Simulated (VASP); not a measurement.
# CaIr2 (Fd-3m) in VASP: notebook

CaIr2 is run at these levels: PBEsol, r2SCAN+rVV10, r2SCAN; tasks: single point, relaxation of cell and atoms.

Program: VASP 6.6.1. These are calculated values, not measurements. Logs are shortened: lines on timing, memory, paths and dates and some standing lists are left out, and cuts for length are marked.

## Step 1: The cell of the first run

It takes space group Fd-3m (No. 227, cubic). Conventional cell: a = 7.484 Å, b = 7.484 Å, c = 7.484 Å, α = 90.00°, β = 90.00°, γ = 90.00°. Ca (site symmetry -43m) has 12 Ir at 3.10 Å and 4 Ca at 3.24 Å within 4.1 Å. Ir (site symmetry -3m) has 6 Ir at 2.65 Å and 6 Ca at 3.10 Å within 3.5 Å.

## Step 2: Single point, PBEsol

INCAR reads:

```
SYSTEM = CaIr2
PREC = Accurate
ENCUT = 520
EDIFF = 1E-6
ISMEAR = 1
SIGMA = 0.15
LREAL = .False.
LASPH = .True.
NELM = 60
ALGO = Normal
ISIF = 2
LWAVE = .False.
LCHARG = .False.
GGA = PS
NBANDS = 37
```

KPOINTS reads:

```
Automatic mesh
0
Gamma
  6 6 6
  0 0 0
```

POSCAR reads:

```
CaIr2
1.0
    0.0000000000      3.7418280104      3.7418280104
    3.7418280104      0.0000000000      3.7418280104
    3.7418280104      3.7418280104      0.0000000000
Ca Ir
2 4
Direct
    0.2500000000      0.2500000000      0.2500000000
    0.0000000000      0.0000000000      0.0000000000
    0.6250000000      0.6250000000      0.6250000000
    0.1250000000      0.6250000000      0.6250000000
    0.6250000000      0.1250000000      0.6250000000
    0.6250000000      0.6250000000      0.1250000000
```

Potentials or basis: VASP PAW PBE potentials, release 64 (Ca_sv, Ir).

Command:

```sh
$ cat potpaw_PBE.64/Ca_sv/POTCAR potpaw_PBE.64/Ir/POTCAR > POTCAR
$ mpirun -np 1 vasp_std > vasp.out
```

OUTCAR:

```text
SYSTEM = CaIr2
   PREC = Accurate
   ENCUT = 520
   EDIFF = 1E-6
   ISMEAR = 1
   LREAL = .False.
   LASPH = .True.
   NELM = 60
   ISIF = 2
   GGA = PS

 ion  position               nearest neighbor table
   1  0.250  0.250  0.250-   3 3.10   4 3.10   5 3.10   3 3.10   4 3.10   6 3.10   3 3.10   5 3.10
                             6 3.10   4 3.10   5 3.10   6 3.10
   2  0.000  0.000  0.000-   3 3.10   5 3.10   6 3.10   3 3.10   4 3.10   6 3.10   3 3.10   4 3.10
                             5 3.10   4 3.10   5 3.10   6 3.10
   3  0.625  0.625  0.625-   4 2.65   5 2.65   6 2.65   6 2.65   5 2.65   4 2.65   2 3.10   1 3.10
                             2 3.10   1 3.10   2 3.10   1 3.10
   4  0.125  0.625  0.625-   3 2.65   6 2.65   5 2.65   3 2.65   5 2.65   6 2.65   1 3.10   2 3.10
                             1 3.10   2 3.10   1 3.10   2 3.10
   5  0.625  0.125  0.625-   3 2.65   6 2.65   3 2.65   4 2.65   6 2.65   4 2.65   2 3.10   1 3.10
                             2 3.10   1 3.10   1 3.10   2 3.10
   6  0.625  0.625  0.125-   3 2.65   3 2.65   4 2.65   5 2.65   5 2.65   4 2.65   2 3.10   1 3.10
                             2 3.10   1 3.10   1 3.10   2 3.10

  LATTYP: Found a face centered cubic cell.
 ALAT       =     7.4836560208

  Lattice vectors:

 A1 = (   0.0000000000,   3.7418280104,   3.7418280104)
 A2 = (   3.7418280104,   0.0000000000,   3.7418280104)
 A3 = (   3.7418280104,   3.7418280104,   0.0000000000)

Analysis of symmetry for initial positions (statically):
=====================================================================
 Subroutine PRICEL returns:
 Original cell was already a primitive cell.

 Routine SETGRP: Setting up the symmetry group for a
 face centered cubic supercell.

 Subroutine GETGRP returns: Found 48 space group operations
 (whereof 24 operations were pure point group operations)
 out of a pool of 48 trial point group operations.

The static configuration has the point symmetry T_d .
 The point group associated with its full space group is O_h .

Analysis of symmetry for dynamics (positions and initial velocities):
=====================================================================
 Subroutine PRICEL returns:
 Original cell was already a primitive cell.

 Routine SETGRP: Setting up the symmetry group for a
 face centered cubic supercell.

 Subroutine GETGRP returns: Found 48 space group operations
 (whereof 24 operations were pure point group operations)
 out of a pool of 48 trial point group operations.

The dynamic configuration has the point symmetry T_d .
 The point group associated with its full space group is O_h .

 Subroutine INISYM returns: Found 48 space group operations
 (whereof 24 operations are pure point group operations),
 and found     1 'primitive' translations

----------------------------------------------------------------------------------------

                                     Primitive cell

  volume of cell :     104.7807

  direct lattice vectors                    reciprocal lattice vectors
     0.000000000  3.741828010  3.741828010    -0.133624528  0.133624528  0.133624528
     3.741828010  0.000000000  3.741828010     0.133624528 -0.133624528  0.133624528
     3.741828010  3.741828010  0.000000000     0.133624528  0.133624528 -0.133624528

  length of vectors
     5.291743920  5.291743920  5.291743920     0.231444471  0.231444471  0.231444471

  position of ions in fractional coordinates (direct lattice)
     0.250000000  0.250000000  0.250000000
     0.000000000  0.000000000  0.000000000
     0.625000000  0.625000000  0.625000000
     0.125000000  0.625000000  0.625000000
     0.625000000  0.125000000  0.625000000
     0.625000000  0.625000000  0.125000000

  ion indices of the primitive-cell ions
   primitive index   ion index
                 1           1
                 2           2
                 3           3
                 4           4
                 5           5
                 6           6

----------------------------------------------------------------------------------------

 KPOINTS: Automatic mesh

Automatic generation of k-mesh.
 Grid dimensions read from file:
 generate k-points for:    6    6    6

 Generating k-lattice:

  Cartesian coordinates                     Fractional coordinates (reciprocal lattice)
    -0.022270755  0.022270755  0.022270755     0.166666667  0.000000000  0.000000000
     0.022270755 -0.022270755  0.022270755     0.000000000  0.166666667  0.000000000
     0.022270755  0.022270755 -0.022270755     0.000000000  0.000000000  0.166666667

  Length of vectors
     0.038574078  0.038574078  0.038574078

  Shift w.r.t. Gamma in fractional coordinates (k-lattice)
     0.000000000  0.000000000  0.000000000

 Subroutine IBZKPT returns following result:
 ===========================================

 Found     16 irreducible k-points:

 Following reciprocal coordinates:
            Coordinates               Weight
  0.000000  0.000000  0.000000      1.000000
  0.166667  0.000000  0.000000      8.000000
  0.333333  0.000000  0.000000      8.000000
  0.500000  0.000000  0.000000      4.000000
  0.166667  0.166667  0.000000      6.000000
  0.333333  0.166667  0.000000     24.000000
[... 8 lines left out ...]
 -0.333333  0.333333  0.166667     24.000000
 -0.333333  0.500000  0.166667     12.000000
   k-points           NKPTS =     16   k-points in BZ     NKDIM =     16   number of bands    NBANDS=     37
   number of dos      NEDOS =    301   number of ions     NIONS =      6
   total plane-waves  NPLWV =  64000
   dimension x,y,z NGX =    40 NGY =   40 NGZ =   40
   dimension x,y,z NGXF=    80 NGYF=   80 NGZF=   80
   ions per type =               2   4
   NGX,Y,Z   is equivalent  to a cutoff of  12.57, 12.57, 12.57 a.u.
   NGXF,Y,Z  is equivalent  to a cutoff of  25.13, 25.13, 25.13 a.u.
 SYSTEM =  CaIr2
   PREC   = accura    normal or accurate (medium, high low for compatibility)
   ISTART =      0    job   : 0-new  1-cont  2-samecut
   ICHARG =      2    charge: 1-file 2-atom 10-const
   ISPIN  =      1    spin polarized calculation?
   LNONCOLLINEAR =      F non collinear calculations
   LSORBIT =      F    spin-orbit coupling
   LASPH  =      T    aspherical Exc in radial PAW
   ENCUT  =  520.0 eV  38.22 Ry    6.18 a.u.   9.84  9.84  9.84*2*pi/ulx,y,z
   NELM   =     60;   NELMIN=  2; NELMDL= -5     # of ELM steps
   EDIFF  = 0.1E-05   stopping-criterion for ELM
   LREAL  =      F    real-space projection
   EDIFFG = 0.1E-04   stopping-criterion for IOM
   NSW    =      0    number of steps for IOM
   IBRION =     -1    ionic relax: 0-MD 1-quasi-New 2-CG
   NFREE  =      0    steps in history (QN), initial steepest desc. (CG)
   ISIF   =      2    stress and relaxation
   ISYM   =      2    0-nonsym 1-usesym 2-fastsym
   POTIM  = 0.5000    time-step for ionic-motion
   TEBEG  =    0.0;   TEEND  =   0.0 temperature during run
   PSTRESS=    0.0 pullay stress
   NELECT =      56.0000    total number of electrons
   NUPDOWN=      -1.0000    fix difference up-down
   EMIN   =  10.00;   EMAX   =-10.00  energy-range for DOS
   EFERMI =   0.00;   METHOD = LEGACY
   ISMEAR =     1;   SIGMA  =   0.15  broadening in eV -4-tet -1-fermi 0-gaus
   EFERMI_NEDOS =   21; number of points for ismear=-14 and -15
   IALGO  =     38    algorithm
   IMIX   =      4    mixing-type and parameters
     AMIX     =   0.40;   BMIX     =  1.00
     AMIX_MAG =   1.60;   BMIX_MAG =  1.00
  volume/ion in A,a.u.               =      17.46       117.85
  Fermi-wavevector in a.u.,A,eV,Ry     =   1.328547  2.510590 24.014799  1.765038
  Thomas-Fermi vector in A             =   2.457777
   LORBIT       =      0    0 simple, 1 ext, 2 COOP (PROOUT), +10 PAW based schemes
   GGA     = PS    functional components
   LHFCALC =     F    Hartree Fock is set to
   AEXX    =    0.0000 exact exchange contribution
   IVDW    =     0    specifies the selected vdW correction
   LEPSILON=     F    determine dielectric tensor
   LRPA    =     F    only Hartree local field effects (RPA)
 non-spin polarized calculation
 Methfessel and Paxton  Order N= 1 SIGMA  =   0.15
  energy-cutoff  :      520.00
  volume of cell :      104.78
 maximum number of plane-waves:      2838
   NGX = 19   NGY = 19   NGZ = 19

 number of electron      55.9999993 magnetization

 Free energy of the ion-electron system (eV)
  ---------------------------------------------------
  ext. energy  EPLUGINS =         0.00000000
  ---------------------------------------------------
  free energy    TOTEN  =       -46.06214813 eV

  energy without entropy =      -46.05989153  energy(sigma->0) =      -46.06139593

 E-fermi :   6.5443     XC(G=0): -12.1894

 val. band max:        6.5082575156   @ k =   0.3333   0.3333   0.0000
 cond. band min:       6.5446761578   @ k =   0.3333   0.1667   0.0000
 fundamental gap:      0.0364186422
 Fermi energy:         6.5443050764

 k-point     1 :       0.0000    0.0000    0.0000
  band No.  band energies     occupation
      1     -32.8841      2.00000
      2     -32.7781      2.00000
      3     -14.1670      2.00000
      4     -14.1670      2.00000
      5     -14.1670      2.00000
      6     -13.9089      2.00000
[... 29 lines left out ...]
     36      10.8822      0.00000
     37      10.8822      0.00000

 k-point     2 :       0.1667    0.0000    0.0000
  band No.  band energies     occupation
      1     -32.8785      2.00000
      2     -32.7834      2.00000
      3     -14.1724      2.00000
      4     -14.1724      2.00000
      5     -14.1637      2.00000
      6     -13.9179      2.00000
[... 29 lines left out ...]
     36      10.7067      0.00000
     37      10.7067      0.00000
[... 518 lines left out ...]
     36      10.5544      0.00000
     37      11.5872      0.00000

 k-point    16 :      -0.3333    0.5000    0.1667
  band No.  band energies     occupation
      1     -32.8305      2.00000
      2     -32.8305      2.00000
      3     -14.2272      2.00000
      4     -14.2272      2.00000
      5     -14.0407      2.00000
      6     -14.0407      2.00000
[... 29 lines left out ...]
     36      10.6103      0.00000
     37      11.7476      0.00000

------------------------ aborting loop because EDIFF is reached ----------------------------------------

  FORCE on cell =-STRESS in cart. coord.  units (eV):
  Direction    XX          YY          ZZ          XY          YZ          ZX
  --------------------------------------------------------------------------------------
  -------------------------------------------------------------------------------------
  Total        0.3030232      0.3030232      0.3030232      0.0000000      0.0000000      0.0000000
  in kB        4.6334558      4.6334558      4.6334558      0.0000000      0.0000000      0.0000000
  external PRESSURE =       4.6334558 kB  Pullay stress =       0.0000000 kB

 VOLUME and BASIS-vectors are now :
 -----------------------------------------------------------------------------
  energy-cutoff  :      520.00
  volume of cell :      104.78
      direct lattice vectors                 reciprocal lattice vectors
     0.000000000  3.741828010  3.741828010    -0.133624528  0.133624528  0.133624528
     3.741828010  0.000000000  3.741828010     0.133624528 -0.133624528  0.133624528
     3.741828010  3.741828010  0.000000000     0.133624528  0.133624528 -0.133624528

 POSITION                                       TOTAL-FORCE (eV/Angst)
 -----------------------------------------------------------------------------------
      1.87091      1.87091      1.87091        -0.000000      0.000000      0.000000
      0.00000      0.00000      0.00000        -0.000000      0.000000     -0.000000
      4.67729      4.67729      4.67729         0.000000     -0.000000      0.000000
      4.67729      2.80637      2.80637         0.000000     -0.000000      0.000000
      2.80637      4.67729      2.80637         0.000000     -0.000000      0.000000
      2.80637      2.80637      4.67729         0.000000     -0.000000      0.000000
 -----------------------------------------------------------------------------------
    total drift:                                0.000000      0.000000      0.000000

  FREE ENERGIE OF THE ION-ELECTRON SYSTEM (eV)
  ---------------------------------------------------
  free  energy   TOTEN  =       -46.0621481334 eV

  energy  without entropy=      -46.0598915297  energy(sigma->0) =      -46.06139593
```

Run time: 3.8 min. Hardware: 1 thread of Intel Xeon 8259CL, shared host; peak memory 0.26 GiB.

What came out:

```yaml
Free_energy: -46.0621 eV
Pressure: 0.5 GPa
Band_gap_on_the_k_mesh: zero (bands 28 and 29 overlap by 1.20 eV)
```

Caveat: the PAW data sets were made with another functional, which shifts forces and pressure a little; spin-orbit coupling is left out, which moves the levels of the heavy elements.

## Step 3: Single point, r2SCAN+rVV10

This run uses another cell than the first one, of 17.58 Å³/atom.

Changes to POSCAR since step 2:

```diff
@@ -2,5 +2,5 @@
 1.0
-    0.0000000000      3.7418280104      3.7418280104
-    3.7418280104      0.0000000000      3.7418280104
-    3.7418280104      3.7418280104      0.0000000000
+    0.0000000000      3.7500566210      3.7500566210
+    3.7500566210      0.0000000000      3.7500566210
+    3.7500566210      3.7500566210      0.0000000000
 Ca Ir
```

INCAR.step1 reads:

```
  PREC = Accurate
  ENCUT = 520
  ISMEAR = 1
  SIGMA = 0.15
  LREAL = False
  LASPH = True
  NELM = 100
  NBANDS = 37
  GGA = PE
  ALGO = Normal
  EDIFF = 1E-4
  LWAVE = True
  LCHARG = False
```

INCAR.step2 reads:

```
  PREC = Accurate
  ENCUT = 520
  EDIFF = 1E-6
  ISMEAR = 1
  SIGMA = 0.15
  LREAL = False
  LASPH = True
  NELM = 100
  ALGO = Normal
  ISIF = 2
  LWAVE = False
  LCHARG = False
  METAGGA = R2SCAN
  LMIXTAU = True
  LUSE_VDW = True
  IVDW_NL = 2
  BPARAM = 11.95
  CPARAM = 0.0093
  NBANDS = 37
  ISTART = 1
```

KPOINTS reads:

```
regular mesh
0
Gamma
  6 6 6
```

Potentials or basis: VASP PAW PBE potentials, release 64 (Ca_sv, Ir).

Command:

```sh
$ cat potpaw_PBE.64/Ca_sv/POTCAR potpaw_PBE.64/Ir/POTCAR > POTCAR
$ cp INCAR.step1 INCAR
$ mpirun -np 1 vasp_std > vasp.out
$ cp INCAR.step2 INCAR
$ mpirun -np 1 vasp_std > vasp.out
```

Run time: 12 min. Hardware: 1 thread of Intel Xeon 8259CL, shared host; peak memory 0.52 GiB.

Results (log left out):

| Quantity | Value |
| --- | --- |
| Free energy | -225.5370 eV |
| Pressure | 1.7 GPa |
| Band gap on the k mesh | zero (bands 28 and 29 overlap by 1.25 eV) |

Levels at points of the mesh, in eV from the Fermi level:
```csv
k point,band 25,band 26,band 27,band 28,band 29,band 30,band 31,band 32
"(0.00, 0.00, 0.00)",-0.19,-0.19,1.08,1.08,1.08,1.22,1.22,1.41
"(0.50, 0.00, 0.00)",-0.50,-0.50,-0.44,0.00,0.00,1.96,2.60,2.60
"(0.50, 0.50, 0.00)",-1.99,-1.99,-0.38,-0.38,-0.17,-0.17,1.91,1.91
```

Caveat: the PAW data sets were made with another functional, which shifts forces and pressure a little; spin-orbit coupling is left out, which moves the levels of the heavy elements.

## Step 4: Single point, r2SCAN

This run uses another cell than the first one, of 17.76 Å³/atom.

Changes to POSCAR since step 3:

```diff
@@ -2,5 +2,5 @@
 1.0
-    0.0000000000      3.7500566210      3.7500566210
-    3.7500566210      0.0000000000      3.7500566210
-    3.7500566210      3.7500566210      0.0000000000
+    0.0000000000      3.7630618310      3.7630618310
+    3.7630618310      0.0000000000      3.7630618310
+    3.7630618310      3.7630618310      0.0000000000
 Ca Ir
```

INCAR.step1 reads:

```
SYSTEM = CaIr2
ALGO = Normal ; EDIFF = 1E-4
ENCUT = 520 ; GGA = PE
ISMEAR = 1 ; LASPH = .TRUE.
LCHARG = .FALSE. ; LREAL = .FALSE.
LWAVE = .TRUE. ; NBANDS = 37
NELM = 60 ; PREC = Accurate
SIGMA = 0.15
```

INCAR.step2 reads:

```
SYSTEM = CaIr2
ALGO = Normal ; EDIFF = 1E-6
ENCUT = 520 ; ISIF = 2
ISMEAR = 1 ; ISTART = 1
LASPH = .TRUE. ; LCHARG = .TRUE.
LELF = .TRUE. ; LMIXTAU = .TRUE.
LREAL = .FALSE. ; LVHAR = .TRUE.
LWAVE = .FALSE. ; METAGGA = R2SCAN
NBANDS = 37 ; NELM = 60
PREC = Accurate ; SIGMA = 0.15
```

KPOINTS reads:

```
k-points
0
G
  6 6 6
  0 0 0
```

Command:

```sh
$ cat potpaw_PBE.64/Ca_sv/POTCAR potpaw_PBE.64/Ir/POTCAR > POTCAR
$ cp INCAR.step1 INCAR
$ mpirun -np 1 vasp_std > vasp.out
$ cp INCAR.step2 INCAR
$ mpirun -np 1 vasp_std > vasp.out
```

It took 9.7 min on 1 thread of Intel Xeon 8259CL, shared host; peak memory 0.28 GiB.

Results (log left out):

```
Free energy            : -226.7286 eV
Pressure               : 1.1 GPa
Band gap on the k mesh : zero (bands 28 and 29 overlap by 1.26 eV)
```

Levels at points of the mesh, in eV from the Fermi level:
| k point | band 24 | band 25 | band 26 | band 27 | band 28 | band 29 | band 30 | band 31 | band 32 | band 33 |
| --- | --- | --- | --- | --- | --- | --- | --- | --- | --- | --- |
| (0.00, 0.00, 0.00) | -0.32 | -0.19 | -0.19 | 1.09 | 1.09 | 1.09 | 1.25 | 1.25 | 1.41 | 2.64 |
| (0.50, 0.00, 0.00) | -2.24 | -0.49 | -0.49 | -0.43 | -0.01 | -0.01 | 1.96 | 2.59 | 2.59 | 2.64 |
| (0.50, 0.50, 0.00) | -2.32 | -1.95 | -1.95 | -0.37 | -0.37 | -0.17 | -0.17 | 1.92 | 1.92 | 4.20 |

Caveat: the PAW data sets were made with another functional, which shifts forces and pressure a little; spin-orbit coupling is left out, which moves the levels of the heavy elements.

(Part 1 of 2 ends here.)
